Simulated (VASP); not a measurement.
# DyN (Fm-3m) in VASP: single point with PBEsol

Aim: the single point of DyN with PBEsol.

Program: VASP 6.6.1. These are calculated values, not measurements. Logs are shortened: lines on timing, memory, paths and dates and some standing lists are left out, and cuts for length are marked.

**1. The cell of the first run**

Symmetry: Fm-3m, No. 225, cubic system. The conventional cell has a = 4.810 Å, b = 4.810 Å, c = 4.810 Å, α = 90.00°, β = 90.00°, γ = 90.00°. Dy (site symmetry m-3m) has 6 N at 2.41 Å within 3.2 Å. Within 3.2 Å of N (site symmetry m-3m) lie 6 Dy at 2.41 Å.

**2. Single point, PBEsol, collinear spin, ferromagnetic start**

INCAR reads:

```
PREC = Accurate ; ENCUT = 520
EDIFF = 1E-7 ; ISMEAR = 0
SIGMA = 0.1 ; LREAL = False
LASPH = True ; NELM = 150
ALGO = Normal ; ISIF = 2
LWAVE = False ; LCHARG = False
ISPIN = 2 ; MAGMOM = 5.4 0
LORBIT = 11 ; LMAXMIX = 6
GGA = PS ; NBANDS = 24
```

KPOINTS reads:

```
regular mesh
0
Gamma
  16 16 16
```

POSCAR reads:

```
DyN
1.0
    0.0000000000      2.4052247735      2.4052247735
    2.4052247735      0.0000000000      2.4052247735
    2.4052247735      2.4052247735      0.0000000000
Dy N
1 1
Direct
    0.0000000000      0.0000000000      0.0000000000
    0.5000000000      0.5000000000      0.5000000000
```

Potentials or basis: VASP PAW PBE potentials, release 64 (Dy, N).

The run is started by

```bash
$ cat potpaw_PBE.64/Dy/POTCAR potpaw_PBE.64/N/POTCAR > POTCAR
$ mpirun -np 1 vasp_std > vasp.out
```

OUTCAR:

```text
PREC = Accurate
   ENCUT = 520
   EDIFF = 1E-7
   ISMEAR = 0
   LREAL = False
   LASPH = True
   NELM = 150
   ISIF = 2
   ISPIN = 2
   LORBIT = 11
   GGA = PS

 ion  position               nearest neighbor table
   1  0.000  0.000  0.000-   2 2.41   2 2.41   2 2.41   2 2.41   2 2.41   2 2.41
   2  0.500  0.500  0.500-   1 2.41   1 2.41   1 2.41   1 2.41   1 2.41   1 2.41

  LATTYP: Found a face centered cubic cell.
 ALAT       =     4.8104495470

  Lattice vectors:

 A1 = (   0.0000000000,   2.4052247735,   2.4052247735)
 A2 = (   2.4052247735,   0.0000000000,   2.4052247735)
 A3 = (   2.4052247735,   2.4052247735,   0.0000000000)

Analysis of symmetry for initial positions (statically):
=====================================================================
 Subroutine PRICEL returns:
 Original cell was already a primitive cell.

 Routine SETGRP: Setting up the symmetry group for a
 face centered cubic supercell.

 Subroutine GETGRP returns: Found 48 space group operations
 (whereof 48 operations were pure point group operations)
 out of a pool of 48 trial point group operations.

The static configuration has the point symmetry O_h .

Analysis of symmetry for dynamics (positions and initial velocities):
=====================================================================
 Subroutine PRICEL returns:
 Original cell was already a primitive cell.

 Routine SETGRP: Setting up the symmetry group for a
 face centered cubic supercell.

 Subroutine GETGRP returns: Found 48 space group operations
 (whereof 48 operations were pure point group operations)
 out of a pool of 48 trial point group operations.

The dynamic configuration has the point symmetry O_h .

Analysis of structural, dynamic, and magnetic symmetry:
=====================================================================
 Subroutine PRICEL returns:
 Original cell was already a primitive cell.

 Routine SETGRP: Setting up the symmetry group for a
 face centered cubic supercell.

 Subroutine GETGRP returns: Found 48 space group operations
 (whereof 48 operations were pure point group operations)
 out of a pool of 48 trial point group operations.

The overall configuration has the point symmetry O_h .

 Subroutine INISYM returns: Found 48 space group operations
 (whereof 48 operations are pure point group operations),
 and found     1 'primitive' translations

[... 117 lines left out ...]
  Thomas-Fermi vector in A             =   2.679982
   LORBIT       =     11    0 simple, 1 ext, 2 COOP (PROOUT), +10 PAW based schemes
   GGA     = PS    functional components
   LHFCALC =     F    Hartree Fock is set to
   AEXX    =    0.0000 exact exchange contribution
   IVDW    =     0    specifies the selected vdW correction
   LEPSILON=     F    determine dielectric tensor
   LRPA    =     F    only Hartree local field effects (RPA)
 spin polarized calculation
 Gauss-broadening in eV      SIGMA  =   0.10
  energy-cutoff  :      520.00
  volume of cell :       27.83
 maximum number of plane-waves:       763
 NGX is ok and might be reduce to    28
   NGX = 13   NGY = 13   NGZ = 13

 number of electron      25.0000002 magnetization       5.0217960

 Free energy of the ion-electron system (eV)
  ---------------------------------------------------
  ext. energy  EPLUGINS =         0.00000000
  ---------------------------------------------------
  free energy    TOTEN  =       -20.11444766 eV

  energy without entropy =      -20.08546076  energy(sigma->0) =      -20.09995421

 E-fermi :   4.2083     XC(G=0): -12.4265

 val. band max:        4.2071095816   @ k =  -0.1250   0.0625   0.0000
 cond. band min:       4.2085776563   @ k =   0.1875   0.1250   0.0000
 fundamental gap:      0.0014680747
 Fermi energy:         4.2082609320

 spin component 1

 k-point     1 :       0.0000    0.0000    0.0000
  band No.  band energies     occupation
      1     -42.3149      1.00000
      2     -17.5316      1.00000
      3     -17.5316      1.00000
      4     -17.5316      1.00000
      5      -9.5785      1.00000
      6       0.0470      1.00000
[... 637 lines left out ...]
     23      26.6639      0.00000
     24      27.4982      0.00000

 [... further k-points ...]

 spin component 2

 k-point     1 :       0.0000    0.0000    0.0000
  band No.  band energies     occupation
      1     -40.1827      1.00000
      2     -15.9748      1.00000
      3     -15.9748      1.00000
      4     -15.9748      1.00000
      5      -9.4173      1.00000
      6       2.7759      1.00000
[... 637 lines left out ...]
     23      27.2514      0.00000
     24      28.0604      0.00000

 [... further k-points ...]

------------------------ aborting loop because EDIFF is reached ----------------------------------------

  FORCE on cell =-STRESS in cart. coord.  units (eV):
  Direction    XX          YY          ZZ          XY          YZ          ZX
  --------------------------------------------------------------------------------------
  -------------------------------------------------------------------------------------
  Total        0.1689551      0.1689551      0.1689551      0.0000000      0.0000000      0.0000000
  in kB        9.7271354      9.7271354      9.7271354      0.0000000      0.0000000      0.0000000
  external PRESSURE =       9.7271354 kB  Pullay stress =       0.0000000 kB

 VOLUME and BASIS-vectors are now :
 -----------------------------------------------------------------------------
  energy-cutoff  :      520.00
  volume of cell :       27.83
      direct lattice vectors                 reciprocal lattice vectors
     0.000000000  2.405224774  2.405224774    -0.207880779  0.207880779  0.207880779
     2.405224774  0.000000000  2.405224774     0.207880779 -0.207880779  0.207880779
     2.405224774  2.405224774  0.000000000     0.207880779  0.207880779 -0.207880779

 POSITION                                       TOTAL-FORCE (eV/Angst)
 -----------------------------------------------------------------------------------
      0.00000      0.00000      0.00000         0.000000      0.000000     -0.000000
      2.40522      2.40522      2.40522         0.000000      0.000000      0.000000
 -----------------------------------------------------------------------------------
    total drift:                               -0.000000      0.000000      0.000000

  FREE ENERGIE OF THE ION-ELECTRON SYSTEM (eV)
  ---------------------------------------------------
  free  energy   TOTEN  =       -20.1144476576 eV

  energy  without entropy=      -20.0854607631  energy(sigma->0) =      -20.09995421

 total charge

# of ion       s       p       d       f       tot
--------------------------------------------------
    1        2.108   5.923   0.708   9.069  17.809
    2        1.246   2.401   0.000   0.000   3.647
--------------------------------------------------
tot          3.355   8.324   0.708   9.069  21.456

 magnetization (x)

# of ion       s       p       d       f       tot
--------------------------------------------------
    1        0.005  -0.041   0.036   4.871   4.870
    2       -0.000   0.043   0.000   0.000   0.042
--------------------------------------------------
tot          0.004   0.002   0.036   4.871   4.913
```

It took 13 min on 1 thread of Intel Xeon Platinum 8259CL at 2.50GHz (Skylake/Cascade Lake), shared host; peak memory 0.32 GiB.

Results:

```
Free energy                                           : -20.1144 eV
Pressure                                              : 1.0 GPa
Band gap on the k mesh                                : zero (filled and empty bands overlap)
Net moment                                            : 5.02 μB per cell
Site moments                                          : Dy +4.87; N +0.04 μB
Valence electrons inside the program's atomic spheres : Dy 17.81; N 3.65
```

Levels at points of the mesh, in eV from the Fermi level:
Spin up:
| k point | band 11 | band 12 | band 13 | band 14 | band 15 | band 16 | band 17 | band 18 | band 19 | band 20 |
| --- | --- | --- | --- | --- | --- | --- | --- | --- | --- | --- |
| (0.00, 0.00, 0.00) | -3.13 | -3.13 | -0.13 | -0.13 | -0.13 | 2.66 | 2.66 | 2.66 | 3.65 | 4.92 |
| (0.50, 0.00, 0.00) | -3.28 | -3.28 | -3.13 | -3.13 | -3.13 | 5.46 | 6.44 | 6.44 | 6.92 | 10.83 |
| (0.50, 0.50, 0.00) | -3.34 | -3.28 | -1.88 | -0.63 | -0.55 | -0.55 | 7.01 | 7.38 | 8.42 | 8.42 |
Spin down:
| k point | band 6 | band 7 | band 8 | band 9 | band 10 | band 11 | band 12 | band 13 | band 14 | band 15 |
| --- | --- | --- | --- | --- | --- | --- | --- | --- | --- | --- |
| (0.00, 0.00, 0.00) | -1.43 | -1.43 | -1.43 | 0.06 | 0.06 | 0.06 | 0.42 | 1.61 | 1.61 | 1.61 |
| (0.50, 0.00, 0.00) | -4.86 | -2.94 | -2.94 | -0.17 | -0.17 | 0.07 | 0.38 | 0.53 | 0.53 | 0.75 |
| (0.50, 0.50, 0.00) | -1.52 | -1.39 | -1.39 | -0.31 | -0.15 | 0.14 | 0.14 | 0.45 | 0.78 | 1.13 |

Caveat: the magnetic or orbital state may not be the lowest; the PAW data sets were made with another functional, which shifts forces and pressure a little; spin-orbit coupling is left out, which moves the levels of the heavy elements; semilocal functionals describe open f shells poorly, which spoils levels, moments and volumes. With open d or f shells a metallic result of PBEsol can be an artefact of self-interaction; +U or a hybrid may open a gap.
